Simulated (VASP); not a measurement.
A run of VASP 6.6.1:

Contents of INCAR:

```
SYSTEM = LiHPd
PREC = Accurate
ENCUT = 520
EDIFF = 1E-7
ISMEAR = -1
SIGMA = 0.05
LREAL = .False.
LASPH = .True.
NELM = 100
ALGO = Normal
ISIF = 2
LWAVE = .False.
LCHARG = .False.
GGA = PE
NBANDS = 14
```

KPOINTS

```
regular mesh
0
Gamma
  8 8 6
  0 0 0
```

The input POSCAR:

```
LiHPd
1.0
    2.8041328800      0.0000000000      0.0000000000
    0.0000000000      2.8041328800      0.0000000000
    0.0000000000      0.0000000000      3.9043150000
Li H Pd
1 1 1
Direct
    0.5000000000      0.5000000000      0.5000000000
    0.5000000000      0.5000000000      0.0000000000
    0.0000000000      0.0000000000      0.0000000000
```

Potentials or basis: VASP PAW PBE potentials, release 64 (Li_sv, H, Pd).

Launch:

```bash
$ cat potpaw_PBE.64/Li_sv/POTCAR potpaw_PBE.64/H/POTCAR potpaw_PBE.64/Pd/POTCAR > POTCAR
$ mpirun -np 1 vasp_std > vasp.out
```

Hardware: 1 thread of Intel(R) Xeon(R) Platinum 8259CL CPU @ 2.50GHz (Skylake/Cascade Lake), with other jobs on the host.

Problem. Estimate the wall time of this run.

Solution. Wall time 17 s on 1 thread of Intel(R) Xeon(R) Platinum 8259CL CPU @ 2.50GHz (Skylake/Cascade Lake) (shared host), peak memory 0.16 GiB. Counts: scf iterations 14, k points 60.
